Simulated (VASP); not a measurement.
# IrO2: how numerical settings change the zone-centre modes, part 2 of 2

How far do the zone-centre frequencies of IrO2 depend on the numerical settings? The starting structure is a measured crystal structure from the Crystallography Open Database.

VASP 6.6.1.

Results so far: reference Eu (3) 780.7 cm⁻¹.

The database entry behind the starting cell is an old determination (1926), so it need not match the best structure at ambient conditions.

### 3. Modes with a 5×5×6 mesh

Level of this step: LDA, no spin polarisation; plane waves and PAW (Ir, O) (VASP).

Against step 2 the input has a 5×5×6 mesh.

INCAR

```
SYSTEM = IrO2
PREC = Accurate
ENCUT = 520
EDIFF = 1E-08
NELM = 100
ISMEAR = 1
SIGMA = 0.15
LREAL = .FALSE.
ALGO = Normal
GGA = CA
NBANDS = 27
LASPH = .TRUE.
LORBIT = 11
LWAVE = .FALSE.
LCHARG = .FALSE.
KPAR = 8
IBRION = 6
NFREE = 2
POTIM = 0.015
NSW = 1
ISIF = 2
```

POSCAR

```
IrO2
1.0
    4.4508116342      0.0000000000      0.0000000000
    0.0000000000      4.4508116342      0.0000000000
    0.0000000000      0.0000000000      3.1486963037
Ir O
2 4
Direct
    0.5000000000      0.5000000000      0.5000000000
    0.0000000000      0.0000000000      0.0000000000
    0.8090400112      0.1909599888      0.5000000000
    0.6909599888      0.6909599888      0.0000000000
    0.1909599888      0.8090400112      0.5000000000
    0.3090400112      0.3090400112      0.0000000000
```

KPOINTS

```
Automatic mesh
0
Gamma
5 5 6
0 0 0
```

Potentials, in the order of the species: Ir and O (LDA family, release 64).

Launch:

```bash
> mpirun -np 8 vasp_std
```

What it wrote:

```text
[banner, memory and clock lines left out]
running    8 mpi-ranks, on    1 nodes
[...]
[... a notice as in an earlier step ...]

 LDA part: xc-table for (Slater(with rela. corr.)+CA(PZ))
 , standard interpolation
 POSCAR, INCAR and KPOINTS ok, starting setup
[...]
entering main loop
       N       E                     dE             d eps       ncg     rms          rms(c)
DAV:   1     0.476913921433E+03    0.47691E+03   -0.21287E+04  1296   0.155E+03
DAV:   2    -0.183643774740E+01   -0.47875E+03   -0.46271E+03  1317   0.453E+02
DAV:   3    -0.544224307304E+02   -0.52586E+02   -0.50721E+02  1745   0.155E+02
DAV:   4    -0.565276432168E+02   -0.21052E+01   -0.20882E+01  1552   0.307E+01
[...]
DAV:  13    -0.487989886618E+02    0.75820E-06   -0.61036E-06  1977   0.275E-02    0.413E-03
DAV:  14    -0.487989885824E+02    0.79442E-07   -0.49108E-07  1950   0.819E-03    0.752E-04
DAV:  15    -0.487989885793E+02    0.30968E-08   -0.21417E-08   901   0.119E-03
   1 F= -.48798989E+02 E0= -.48798053E+02  d E =-.280729E-02
[... from here on, the cycles between the ionic steps are left out ...]
   2 F= -.48794429E+02 E0= -.48793490E+02  d E =-.281647E-02
   3 F= -.48794429E+02 E0= -.48793490E+02  d E =-.281650E-02
   4 F= -.48794018E+02 E0= -.48793071E+02  d E =-.284107E-02
   5 F= -.48794018E+02 E0= -.48793071E+02  d E =-.284110E-02
   6 F= -.48796588E+02 E0= -.48795716E+02  d E =-.261366E-02
   7 F= -.48796846E+02 E0= -.48795864E+02  d E =-.294771E-02
   8 F= -.48796273E+02 E0= -.48795346E+02  d E =-.278148E-02
   9 F= -.48796273E+02 E0= -.48795346E+02  d E =-.278144E-02
 Finite differences progress:
  Degree of freedom:   4/  4
  Displacement:        2/  2
  Total:               8/  8
```

Wall time 1.8 min (8 MPI ranks of AMD EPYC 7R43, shared host); peak memory 2.3 GiB.

Parts of OUTCAR (step 3):

```text
  Total        0.0119355      0.0119355      0.0445686     -0.0039104      0.1803467     -0.1803493
  in kB        0.3065790      0.3065790      1.1448017     -0.1004432      4.6324374     -4.6325053
  external PRESSURE =       0.5859866 kB  Pullay stress =       0.0000000 kB

 POSITION                                       TOTAL-FORCE (eV/Angst)
 -----------------------------------------------------------------------------------
      2.22541      2.22541      1.57435         0.000276     -0.000276     -0.099284
      0.00000      0.00000      0.00000         0.004376     -0.004376     -0.291143
      3.60088      0.84993      1.55935        -0.013988      0.013988      0.362104
      3.07533      3.07533      0.00000         0.009056      0.009154     -0.017361
      0.84993      3.60088      1.57435         0.009435     -0.009435      0.063045
      1.37548      1.37548      0.00000        -0.009154     -0.009056     -0.017361
 -----------------------------------------------------------------------------------
    total drift:                               -0.000038      0.000038     -0.000106

  FREE ENERGIE OF THE ION-ELECTRON SYSTEM (eV)
  ---------------------------------------------------
  free  energy   TOTEN  =       -48.7962732671 eV

  energy  without entropy=      -48.7934918269  energy(sigma->0) =      -48.79534612

[... 1 part as in an earlier step ...]

[... 2 further parts left out ...]
[key lines of the parts left out:]
E-fermi :   6.4086
```

The last energy, forces and stress in OUTCAR belong to the last displaced cell, not to that of POSCAR.

With a 5×5×6 mesh the modes are at the top Eu (3) 780.4, A1g 776.1 cm⁻¹, at the bottom B1u (1) 187.6, B1g 173.1 cm⁻¹, with 7 more of the listed ones between; the largest shift is -10.9 cm⁻¹, in Eg, from the reference.

### 4. Modes with a cutoff of 400 eV

Against step 2 the input has ENCUT = 400.

Edit INCAR of step 3 so:

```diff
@@ -2,3 +2,3 @@
 PREC = Accurate
-ENCUT = 520
+ENCUT = 400
 EDIFF = 1E-08
```

POSCAR is that of step 3.

KPOINTS

```
Automatic mesh
0
Gamma
8 8 12
0 0 0
```

Launch:

```bash
> mpirun -np 8 vasp_std
```

What it wrote:

```text
[... set-up lines as in an earlier step ...]
 entering main loop
       N       E                     dE             d eps       ncg     rms          rms(c)
DAV:   1     0.390361629553E+03    0.39036E+03   -0.18408E+04  5710   0.126E+03
DAV:   2    -0.133730157917E+02   -0.40373E+03   -0.38888E+03  5807   0.407E+02
DAV:   3    -0.550436403476E+02   -0.41671E+02   -0.40177E+02  7400   0.134E+02
DAV:   4    -0.564964494856E+02   -0.14528E+01   -0.14422E+01  6856   0.257E+01
[...]
DAV:  13    -0.488894960397E+02    0.55435E-06   -0.57353E-06  8697   0.258E-02    0.534E-03
DAV:  14    -0.488894959505E+02    0.89219E-07   -0.43715E-07  8642   0.714E-03    0.845E-04
DAV:  15    -0.488894959452E+02    0.53519E-08   -0.21991E-08  4038   0.127E-03
   1 F= -.48889496E+02 E0= -.48890339E+02  d E =0.252773E-02
[... from here on, the cycles between the ionic steps are left out ...]
   2 F= -.48884914E+02 E0= -.48885753E+02  d E =0.251771E-02
   3 F= -.48884914E+02 E0= -.48885753E+02  d E =0.251771E-02
   4 F= -.48884487E+02 E0= -.48885318E+02  d E =0.249329E-02
   5 F= -.48884487E+02 E0= -.48885318E+02  d E =0.249328E-02
   6 F= -.48887294E+02 E0= -.48888118E+02  d E =0.247297E-02
   7 F= -.48887110E+02 E0= -.48887965E+02  d E =0.256409E-02
   8 F= -.48886713E+02 E0= -.48887544E+02  d E =0.249253E-02
   9 F= -.48886713E+02 E0= -.48887544E+02  d E =0.249255E-02
 Finite differences progress:
  Degree of freedom:   4/  4
  Displacement:        2/  2
  Total:               8/  8
```

The job ended after 5.9 min (8 MPI ranks; peak memory 3.6 GiB; 47 min of CPU time).

OUTCAR, selected parts (step 4):

```text
  Total       -2.4435434     -2.4435434     -2.2693975     -0.0038987      0.1856258     -0.1856284
  in kB      -62.7655642    -62.7655642    -58.2924011     -0.1001431      4.7680380     -4.7681056
  external PRESSURE =     -61.2745098 kB  Pullay stress =       0.0000000 kB

 POSITION                                       TOTAL-FORCE (eV/Angst)
 -----------------------------------------------------------------------------------
      2.22541      2.22541      1.57435         0.000210     -0.000210     -0.099927
      0.00000      0.00000      0.00000         0.004500     -0.004500     -0.292932
      3.60088      0.84993      1.55935         0.000649     -0.000649      0.371002
      3.07533      3.07533      0.00000        -0.005635     -0.005474     -0.017768
      0.84993      3.60088      1.57435        -0.005199      0.005199      0.057393
      1.37548      1.37548      0.00000         0.005474      0.005635     -0.017768
 -----------------------------------------------------------------------------------
    total drift:                               -0.000018      0.000018      0.000079

  FREE ENERGIE OF THE ION-ELECTRON SYSTEM (eV)
  ---------------------------------------------------
  free  energy   TOTEN  =       -48.8867133626 eV

  energy  without entropy=      -48.8892059083  energy(sigma->0) =      -48.88754421

[... 1 part as in an earlier step ...]

[... 2 further parts left out ...]
[key lines of the parts left out:]
E-fermi :   6.3854
```

With a cutoff of 400 eV the modes are at the top Eu (3) 782.4, A1g 777.2 cm⁻¹, at the bottom B1u (1) 188.8, B1g 178.8 cm⁻¹, with 7 more of the listed ones between; the largest shift is +4.6 cm⁻¹, in A2g, from the reference.

### 5. Modes with a 10×10×16 mesh

Against step 2 the input has a 10×10×16 mesh.

Edit INCAR of step 4 so:

```diff
@@ -2,3 +2,3 @@
 PREC = Accurate
-ENCUT = 400
+ENCUT = 520
 EDIFF = 1E-08
```

POSCAR is that of step 4.

KPOINTS

```
Automatic mesh
0
Gamma
10 10 16
0 0 0
```

Launch:

```bash
> mpirun -np 8 vasp_std
```

What it wrote:

```text
[... set-up lines as in an earlier step ...]
 entering main loop
       N       E                     dE             d eps       ncg     rms          rms(c)
DAV:   1     0.470895966472E+03    0.47090E+03   -0.21335E+04 10222   0.156E+03
DAV:   2    -0.123260836047E+01   -0.47213E+03   -0.45585E+03 10375   0.451E+02
DAV:   3    -0.544762172693E+02   -0.53244E+02   -0.51235E+02 13830   0.155E+02
DAV:   4    -0.565234101029E+02   -0.20472E+01   -0.20275E+01 12170   0.299E+01
[...]
DAV:  13    -0.488108636871E+02    0.39492E-06   -0.56638E-06 15707   0.250E-02    0.505E-03
DAV:  14    -0.488108635770E+02    0.11012E-06   -0.49588E-07 15619   0.834E-03    0.778E-04
DAV:  15    -0.488108635719E+02    0.50682E-08   -0.27126E-08  8227   0.130E-03
   1 F= -.48810864E+02 E0= -.48810652E+02  d E =-.634298E-03
[... from here on, the cycles between the ionic steps are left out ...]
   2 F= -.48806298E+02 E0= -.48806086E+02  d E =-.636392E-03
   3 F= -.48806298E+02 E0= -.48806086E+02  d E =-.636390E-03
   4 F= -.48805865E+02 E0= -.48805652E+02  d E =-.641529E-03
   5 F= -.48805865E+02 E0= -.48805652E+02  d E =-.641528E-03
   6 F= -.48808667E+02 E0= -.48808476E+02  d E =-.571762E-03
   7 F= -.48808519E+02 E0= -.48808294E+02  d E =-.673839E-03
   8 F= -.48808118E+02 E0= -.48807911E+02  d E =-.619407E-03
   9 F= -.48808118E+02 E0= -.48807911E+02  d E =-.619399E-03
 Finite differences progress:
  Degree of freedom:   4/  4
  Displacement:        2/  2
  Total:               8/  8
```

Elapsed: 14 min, on 8 MPI ranks; peak memory 8.2 GiB.

From OUTCAR (step 5):

```text
  Total        0.0183597      0.0183597      0.0008506     -0.0039725      0.1827338     -0.1827365
  in kB        0.4715923      0.4715923      0.0218483     -0.1020380      4.6937540     -4.6938224
  external PRESSURE =       0.3216776 kB  Pullay stress =       0.0000000 kB

 POSITION                                       TOTAL-FORCE (eV/Angst)
 -----------------------------------------------------------------------------------
      2.22541      2.22541      1.57435         0.000231     -0.000231     -0.099398
      0.00000      0.00000      0.00000         0.004447     -0.004447     -0.292162
      3.60088      0.84993      1.55935        -0.000449      0.000449      0.366178
      3.07533      3.07533      0.00000        -0.004517     -0.004392     -0.017237
      0.84993      3.60088      1.57435        -0.004103      0.004103      0.059855
      1.37548      1.37548      0.00000         0.004392      0.004517     -0.017237
 -----------------------------------------------------------------------------------
    total drift:                               -0.000037      0.000037     -0.000047

  FREE ENERGIE OF THE ION-ELECTRON SYSTEM (eV)
  ---------------------------------------------------
  free  energy   TOTEN  =       -48.8081178557 eV

  energy  without entropy=      -48.8074984564  energy(sigma->0) =      -48.80791139

[... 1 part as in an earlier step ...]

[... 2 further parts left out ...]
[key lines of the parts left out:]
E-fermi :   6.3928
```

With a 10×10×16 mesh the modes are at the top Eu (3) 780.4, A1g 775.1 cm⁻¹, at the bottom B1u (1) 188.5, B1g 173.3 cm⁻¹, with 7 more of the listed ones between; the largest shift is -3.9 cm⁻¹, in Eg, from the reference.

### 6. Modes with a smearing width of 0.06 eV

Against step 2 the input has SIGMA = 0.06.

Edit INCAR of step 5 so:

```diff
@@ -6,3 +6,3 @@
 ISMEAR = 1
-SIGMA = 0.15
+SIGMA = 0.06
 LREAL = .FALSE.
```

POSCAR is that of step 5.

KPOINTS

```
Automatic mesh
0
Gamma
8 8 12
0 0 0
```

Launch:

```bash
> mpirun -np 8 vasp_std
```

What it wrote:

```text
[... set-up lines as in an earlier step ...]
 entering main loop
       N       E                     dE             d eps       ncg     rms          rms(c)
DAV:   1     0.469269906718E+03    0.46927E+03   -0.21256E+04  5670   0.156E+03
DAV:   2    -0.244141302588E+01   -0.47171E+03   -0.45559E+03  5762   0.452E+02
DAV:   3    -0.545129770784E+02   -0.52072E+02   -0.50126E+02  7682   0.154E+02
DAV:   4    -0.565264063572E+02   -0.20134E+01   -0.19950E+01  6717   0.296E+01
[...]
DAV:  13    -0.488145060103E+02    0.16715E-06   -0.50707E-06  8688   0.212E-02    0.537E-03
DAV:  14    -0.488145059147E+02    0.95613E-07   -0.41188E-07  8669   0.733E-03    0.822E-04
DAV:  15    -0.488145059078E+02    0.68221E-08   -0.27450E-08  4454   0.132E-03
   1 F= -.48814506E+02 E0= -.48814535E+02  d E =0.885844E-04
[... from here on, the cycles between the ionic steps are left out ...]
   2 F= -.48809922E+02 E0= -.48809948E+02  d E =0.768622E-04
   3 F= -.48809922E+02 E0= -.48809948E+02  d E =0.768705E-04
   4 F= -.48809470E+02 E0= -.48809492E+02  d E =0.669210E-04
   5 F= -.48809470E+02 E0= -.48809492E+02  d E =0.669186E-04
   6 F= -.48812245E+02 E0= -.48812302E+02  d E =0.171187E-03
   7 F= -.48812191E+02 E0= -.48812189E+02  d E =-.449169E-05
   8 F= -.48811710E+02 E0= -.48811738E+02  d E =0.841874E-04
   9 F= -.48811710E+02 E0= -.48811738E+02  d E =0.841698E-04
 Finite differences progress:
  Degree of freedom:   4/  4
  Displacement:        2/  2
  Total:               8/  8
```

Wall time 5.1 min (8 MPI ranks); peak memory 4.8 GiB; 39 min of CPU time.

Parts of OUTCAR (step 6):

```text
  Total        0.0084322      0.0084322      0.0051462     -0.0035252      0.1887473     -0.1887499
  in kB        0.2165918      0.2165918      0.1321865     -0.0905492      4.8482169     -4.8482839
  external PRESSURE =       0.1884567 kB  Pullay stress =       0.0000000 kB

 POSITION                                       TOTAL-FORCE (eV/Angst)
 -----------------------------------------------------------------------------------
      2.22541      2.22541      1.57435         0.000191     -0.000191     -0.101823
      0.00000      0.00000      0.00000         0.004549     -0.004549     -0.294594
      3.60088      0.84993      1.55935        -0.003532      0.003532      0.372870
      3.07533      3.07533      0.00000        -0.001426     -0.001270     -0.016065
      0.84993      3.60088      1.57435        -0.001052      0.001052      0.055678
      1.37548      1.37548      0.00000         0.001270      0.001426     -0.016065
 -----------------------------------------------------------------------------------
    total drift:                               -0.000040      0.000040     -0.000103

  FREE ENERGIE OF THE ION-ELECTRON SYSTEM (eV)
  ---------------------------------------------------
  free  energy   TOTEN  =       -48.8117095663 eV

  energy  without entropy=      -48.8117937360  energy(sigma->0) =      -48.81173762

[... 2 parts as in an earlier step ...]

[... 1 further part left out ...]
[key lines of the parts left out:]
E-fermi :   6.3792
```

With a smearing width of 0.06 eV the modes are at the top Eu (3) 780.6, A1g 777.6 cm⁻¹, at the bottom B1u (1) 188.6, B1g 174.2 cm⁻¹, with 7 more of the listed ones between; the largest shift is +6.5 cm⁻¹, in Eg, from the reference.

### 7. All runs side by side

| run | Eu (3) | A1g | B2g | B1u (2) | A2g | Eu (1) | B1u (1) | B1g | core minutes |
| --- | --- | --- | --- | --- | --- | --- | --- | --- | --- |
| reference | 780.7 | 776.5 | 768.3 | 733.8 | 372.4 | 243.5 | 188.5 | 175.0 | 60.8 |
| a 5×5×6 mesh | 780.4 | 776.1 | 768.6 | 733.0 | 365.7 | 242.4 | 187.6 | 173.1 | 14.1 |
| a cutoff of 400 eV | 782.4 | 777.2 | 770.8 | 736.1 | 377.0 | 243.9 | 188.8 | 178.8 | 46.8 |
| a 10×10×16 mesh | 780.4 | 775.1 | 766.5 | 733.5 | 370.8 | 243.3 | 188.5 | 173.3 | 115.0 |
| a smearing width of 0.06 eV | 780.6 | 777.6 | 774.2 | 733.7 | 374.3 | 244.2 | 188.6 | 174.2 | 40.5 |

Modes are in cm⁻¹, degenerate ones as one, matched between runs by symmetry and order. A number in brackets counts the listed modes of one symmetry from the lowest. The symmetry labels come from an automatic analysis and can be wrong where levels nearly coincide. Between the highest four and the lowest four, 3 more are left out. Core minutes are wall time times ranks of the run shown, on a shared host.

### 8. What came out

| Property | Result |
| --- | --- |
| Eu (3), reference | 780.7 cm⁻¹ |
| B1g, reference | 175.0 cm⁻¹ |
| Eu (3), a 5×5×6 mesh | 780.4 cm⁻¹ |
| B1g, a 5×5×6 mesh | 173.1 cm⁻¹ |
| Eu (3), a cutoff of 400 eV | 782.4 cm⁻¹ |
| B1g, a cutoff of 400 eV | 178.8 cm⁻¹ |
| Eu (3), a 10×10×16 mesh | 780.4 cm⁻¹ |
| B1g, a 10×10×16 mesh | 173.3 cm⁻¹ |
| Eu (3), a smearing width of 0.06 eV | 780.6 cm⁻¹ |
| B1g, a smearing width of 0.06 eV | 174.2 cm⁻¹ |

**Reading.** The largest change comes with a 5×5×6 mesh: -10.9 cm⁻¹ in Eg. On finer settings the modes change by up to -3.9 cm⁻¹ in Eg with a 10×10×16 mesh. These runs have no gap; if the crystal is a semiconductor, they miss the splitting of its polar modes and hang more on mesh and smearing. Other changes move the modes by more: -10.9 cm⁻¹ in Eg with a 5×5×6 mesh, +4.6 cm⁻¹ in A2g with a cutoff of 400 eV and +6.5 cm⁻¹ in Eg with a smearing width of 0.06 eV. Further runs on this material are not shown.

[Lines on the potential files, build, host, timing and source positions are cut from VASP's logs without a mark.]

[Logs are printed without paths, hosts, clocks, repeated set-up lines and the standing remarks that a program may print on its own settings, such as how far it seeks lower states.]

[Hosts, paths, dates, database ids (printed as entryN), source tags and the programs' standing remarks are cut or masked in the printed files.]
